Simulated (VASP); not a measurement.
# Ta in VASP: relaxation of the atoms with LDA

Aim: the relaxation of the atoms of Ta with LDA.

Everything below comes from runs of VASP 6.6.1. Logs are shortened: lines on timing, memory, paths and dates and some standing lists are left out, and cuts for length are marked.

## 1. The cell of the first run

The cell holds a slab with vacuum, 3 atoms: a = 2.817 Å, b = 2.817 Å, c = 18.600 Å, α = 90.00°, β = 90.00°, γ = 109.47°.

## 2. Relaxation of the atoms, LDA

The input, INCAR:

```
PREC = Accurate
ENCUT = 450
EDIFF = 1E-7
ISMEAR = 0
SIGMA = 0.1
LREAL = False
LASPH = True
NELM = 120
ALGO = Normal
ISIF = 2
LWAVE = False
LCHARG = False
LDIPOL = True
IDIPOL = 3
DIPOL = 0.5 0.5 0.500
GGA = CA
IBRION = 2
NSW = 70
EDIFFG = -0.03
GGA_COMPAT = False
NELMIN = 4
NELMDL = -8
```

The input, KPOINTS:

```
regular mesh
0
Gamma
  11 11 1
```

The input, POSCAR:

```
Ta
1.0
    2.8170508351      0.0000000000      0.0000000000
   -0.9390169450      2.6559409979      0.0000000000
    0.0000000000      0.0000000000     18.6002247503
Ta
3
Selective dynamics
Direct
    0.5000000000      0.5000000000      0.3763395386  F F F
    0.0000000000      0.0000000000      0.5000000000  T T T
    0.5000000000      0.5000000000      0.6236604614  T T T
```

Potentials or basis: VASP PAW LDA potentials, release 64 (Ta_pv).

Run with:

```console
$ cat potpaw_LDA.64/Ta_pv/POTCAR > POTCAR
$ mpirun -np 1 vasp_std > vasp.out
```

OUTCAR:

```text
PREC = Accurate
   ENCUT = 450
   EDIFF = 1E-7
   ISMEAR = 0
   LREAL = False
   LASPH = True
   NELM = 120
   ISIF = 2
   GGA = CA
   IBRION = 2
   NSW = 70
   EDIFFG = -0.03
   NELMIN = 4
   NELMDL = -8

 ion  position               nearest neighbor table
   1  0.500  0.500  0.376-   2 2.82   2 2.82   2 3.25   2 3.25
   2  0.000  0.000  0.500-   1 2.82   3 2.82   1 2.82   3 2.82   1 3.25   3 3.25   1 3.25   3 3.25

   3  0.500  0.500  0.624-   2 2.82   2 2.82   2 3.25   2 3.25

  LATTYP: Found a base centered orthorhombic cell.
 ALAT       =     3.2528501159
 B/A-ratio  =     1.4142135624
 C/A-ratio  =     5.7181315116

  Lattice vectors:

 A1 = (   2.8170508351,   0.0000000000,   0.0000000000)
 A2 = (  -0.9390169450,   2.6559409979,   0.0000000000)
 A3 = (   0.0000000000,   0.0000000000,  18.6002247503)

Analysis of symmetry for initial positions (statically):
=====================================================================
 Subroutine PRICEL returns:
 Original cell was already a primitive cell.

 Routine SETGRP: Setting up the symmetry group for a
 base centered orthorhombic supercell.

 Subroutine GETGRP returns: Found  8 space group operations
 (whereof  8 operations were pure point group operations)
 out of a pool of  8 trial point group operations.

The static configuration has the point symmetry D_2h.

Analysis of symmetry for dynamics (positions and initial velocities):
=====================================================================
 Subroutine PRICEL returns:
 Original cell was already a primitive cell.

 Routine SETGRP: Setting up the symmetry group for a
 base centered orthorhombic supercell.

 Subroutine GETGRP returns: Found  8 space group operations
 (whereof  8 operations were pure point group operations)
 out of a pool of  8 trial point group operations.

The dynamic configuration has the point symmetry D_2h.

Analysis of constrained symmetry for selective dynamics:
=====================================================================
 Subroutine PRICEL returns:
 Original cell was already a primitive cell.

 Routine SETGRP: Setting up the symmetry group for a
 base centered orthorhombic supercell.
[... 145 lines left out ...]

--------------------------------------- Ionic step        1  -------------------------------------------

 number of electron      32.9999992 magnetization

 Free energy of the ion-electron system (eV)
  ---------------------------------------------------
  ext. energy  EPLUGINS =         0.00000000
  ---------------------------------------------------
  free energy    TOTEN  =       -35.97741842 eV

  energy without entropy =      -35.95753161  energy(sigma->0) =      -35.96747501

------------------------ aborting loop because EDIFF is reached ----------------------------------------

  FORCE on cell =-STRESS in cart. coord.  units (eV):
  Direction    XX          YY          ZZ          XY          YZ          ZX
  --------------------------------------------------------------------------------------
  -------------------------------------------------------------------------------------
  Total       -4.9829678     -4.6539518     -2.0343907      0.4652989      0.0000000      0.0000000
  in kB      -57.3676898    -53.5798089    -23.4214431      5.3568725      0.0000000      0.0000000
  external PRESSURE =     -44.7896473 kB  Pullay stress =       0.0000000 kB
[... 26 lines left out ...]
 number of electron      32.9999992 magnetization

------------------------ aborting loop because EDIFF is reached ----------------------------------------

 vacuum level on the upper side and lower side of the slab       (xc-potential included)        -0.102         0.004

  FORCE on cell =-STRESS in cart. coord.  units (eV):
  Direction    XX          YY          ZZ          XY          YZ          ZX
  --------------------------------------------------------------------------------------
  -------------------------------------------------------------------------------------
  Total       -4.7811239     -4.4683483     -1.7248697      0.4423314      0.0000000      0.0000000
  in kB      -55.0439106    -51.4430021    -19.8580037      5.0924537      0.0000000      0.0000000
  external PRESSURE =     -42.1149721 kB  Pullay stress =       0.0000000 kB
[... 129 lines left out ...]
  FREE ENERGIE OF THE ION-ELECTRON SYSTEM (eV)
  ---------------------------------------------------
  free  energy   TOTEN  =       -36.0077346061 eV

  energy  without entropy=      -35.9886029977  energy(sigma->0) =      -35.99816880

 dipolmoment           0.000000      0.000000      0.000055 electrons x Angstroem

--------------------------------------- Ionic step        6  -------------------------------------------

 number of electron      32.9999993 magnetization

 dipolmoment           0.000000      0.000000     -0.000325 electrons x Angstroem

 Free energy of the ion-electron system (eV)
  ---------------------------------------------------
  ext. energy  EPLUGINS =         0.00000000
  ---------------------------------------------------
  free energy    TOTEN  =       -36.00807168 eV

  energy without entropy =      -35.98848882  energy(sigma->0) =      -35.99828025

 E-fermi :  -0.7398     XC(G=0):  -5.9994

 val. band max:       -0.7407007175   @ k =   0.3636   0.1818   0.0000
 cond. band min:      -0.7349062874   @ k =   0.3636  -0.0000   0.0000
 fundamental gap:      0.0057944301
 Fermi energy:        -0.7398168882

 k-point     1 :       0.0000    0.0000    0.0000
  band No.  band energies     occupation
      1     -35.1047      2.00000
      2     -34.7096      2.00000
      3     -34.2139      2.00000
      4     -34.1248      2.00000
      5     -33.9301      2.00000
      6     -33.9068      2.00000
[... 541 lines left out ...]
     19       0.1038      0.00000
     20       0.4025      0.00000

 [... further k-points ...]

------------------------ aborting loop because EDIFF is reached ----------------------------------------

 vacuum level on the upper side and lower side of the slab       (xc-potential included)        -0.148        -0.127

  FORCE on cell =-STRESS in cart. coord.  units (eV):
  Direction    XX          YY          ZZ          XY          YZ          ZX
  --------------------------------------------------------------------------------------
  -------------------------------------------------------------------------------------
  Total       -3.5288813     -3.2491732      0.0235453      0.3955670      0.0000000      0.0000000
  in kB      -40.6271479    -37.4069366      0.2710708      4.5540664      0.0000000      0.0000000
  external PRESSURE =     -25.9210046 kB  Pullay stress =       0.0000000 kB
[... 18 lines left out ...]
  FREE ENERGIE OF THE ION-ELECTRON SYSTEM (eV)
  ---------------------------------------------------
  free  energy   TOTEN  =       -36.0080716761 eV

  energy  without entropy=      -35.9884888175  energy(sigma->0) =      -35.99828025

 reached required accuracy - stopping structural energy minimisation

 vacuum level on the upper side and lower side of the slab         4.118         4.132
```

OSZICAR:

```text
N       E                     dE             d eps       ncg     rms          rms(c)
DAV:   1     0.222382009530E+03    0.22238E+03   -0.17805E+04  1912   0.128E+03
DAV:   2    -0.264666478012E+02   -0.24885E+03   -0.24254E+03  1604   0.347E+02
DAV:   3    -0.383467236806E+02   -0.11880E+02   -0.11179E+02  1952   0.633E+01
DAV:   4    -0.388453992297E+02   -0.49868E+00   -0.46602E+00  1932   0.106E+01
[... 104 lines left out ...]
DAV:  10    -0.360080702274E+02   -0.38541E-06   -0.44842E-08   956   0.215E-03    0.111E-03
DAV:  11    -0.360080709860E+02   -0.75858E-06   -0.11598E-07  1016   0.211E-03    0.657E-04
DAV:  12    -0.360080713056E+02   -0.31961E-06   -0.37506E-08   920   0.116E-03    0.508E-04
DAV:  13    -0.360080716082E+02   -0.30259E-06   -0.63105E-08   960   0.127E-03    0.202E-04
DAV:  14    -0.360080716761E+02   -0.67931E-07   -0.17605E-08   828   0.647E-04
   6 F= -.36008072E+02 E0= -.35998280E+02  d E =-.124212E-01
```

It took 5.2 min on 1 thread of Intel Xeon Platinum 8488C (Sapphire Rapids), shared host; peak memory 0.23 GiB.

What came out:

- Free energy: -36.0081 eV
- Energy gained by relaxing: 10.2 meV/atom
- Ionic steps: 6

The path:
```tsv
step	energy change (eV)	largest force on free atoms (eV/Å)	pressure (GPa)
1	0.0000	0.4371	-4.48
2	-0.0081	0.3331	-4.21
3	-0.0182	0.3761	-3.35
4	-0.0248	0.2622	-3.12
5	-0.0303	0.0396	-2.44
6	-0.0307	0.0297	-2.59
```

Final structure:
```xyz
3
Lattice="2.8171 0.0000 0.0000 -0.9390 2.6559 0.0000 0.0000 0.0000 18.6002" Properties=species:S:1:pos:R:3 pbc="T T T"
Ta    0.9390    1.3280    7.0000
Ta    0.0000    0.0000    9.2311
Ta    0.9390    1.3280   11.4561
```

Levels at points of the mesh, in eV from the Fermi level:
| k point | band 13 | band 14 | band 15 | band 16 | band 17 | band 18 | band 19 | band 20 |
| --- | --- | --- | --- | --- | --- | --- | --- | --- |
| (0.00, 0.00, 0.00) | -1.78 | -0.93 | -0.57 | -0.36 | 0.16 | 0.51 | 1.00 | 1.40 |

Caveat: spin-orbit coupling is left out, which moves the levels of the heavy elements.
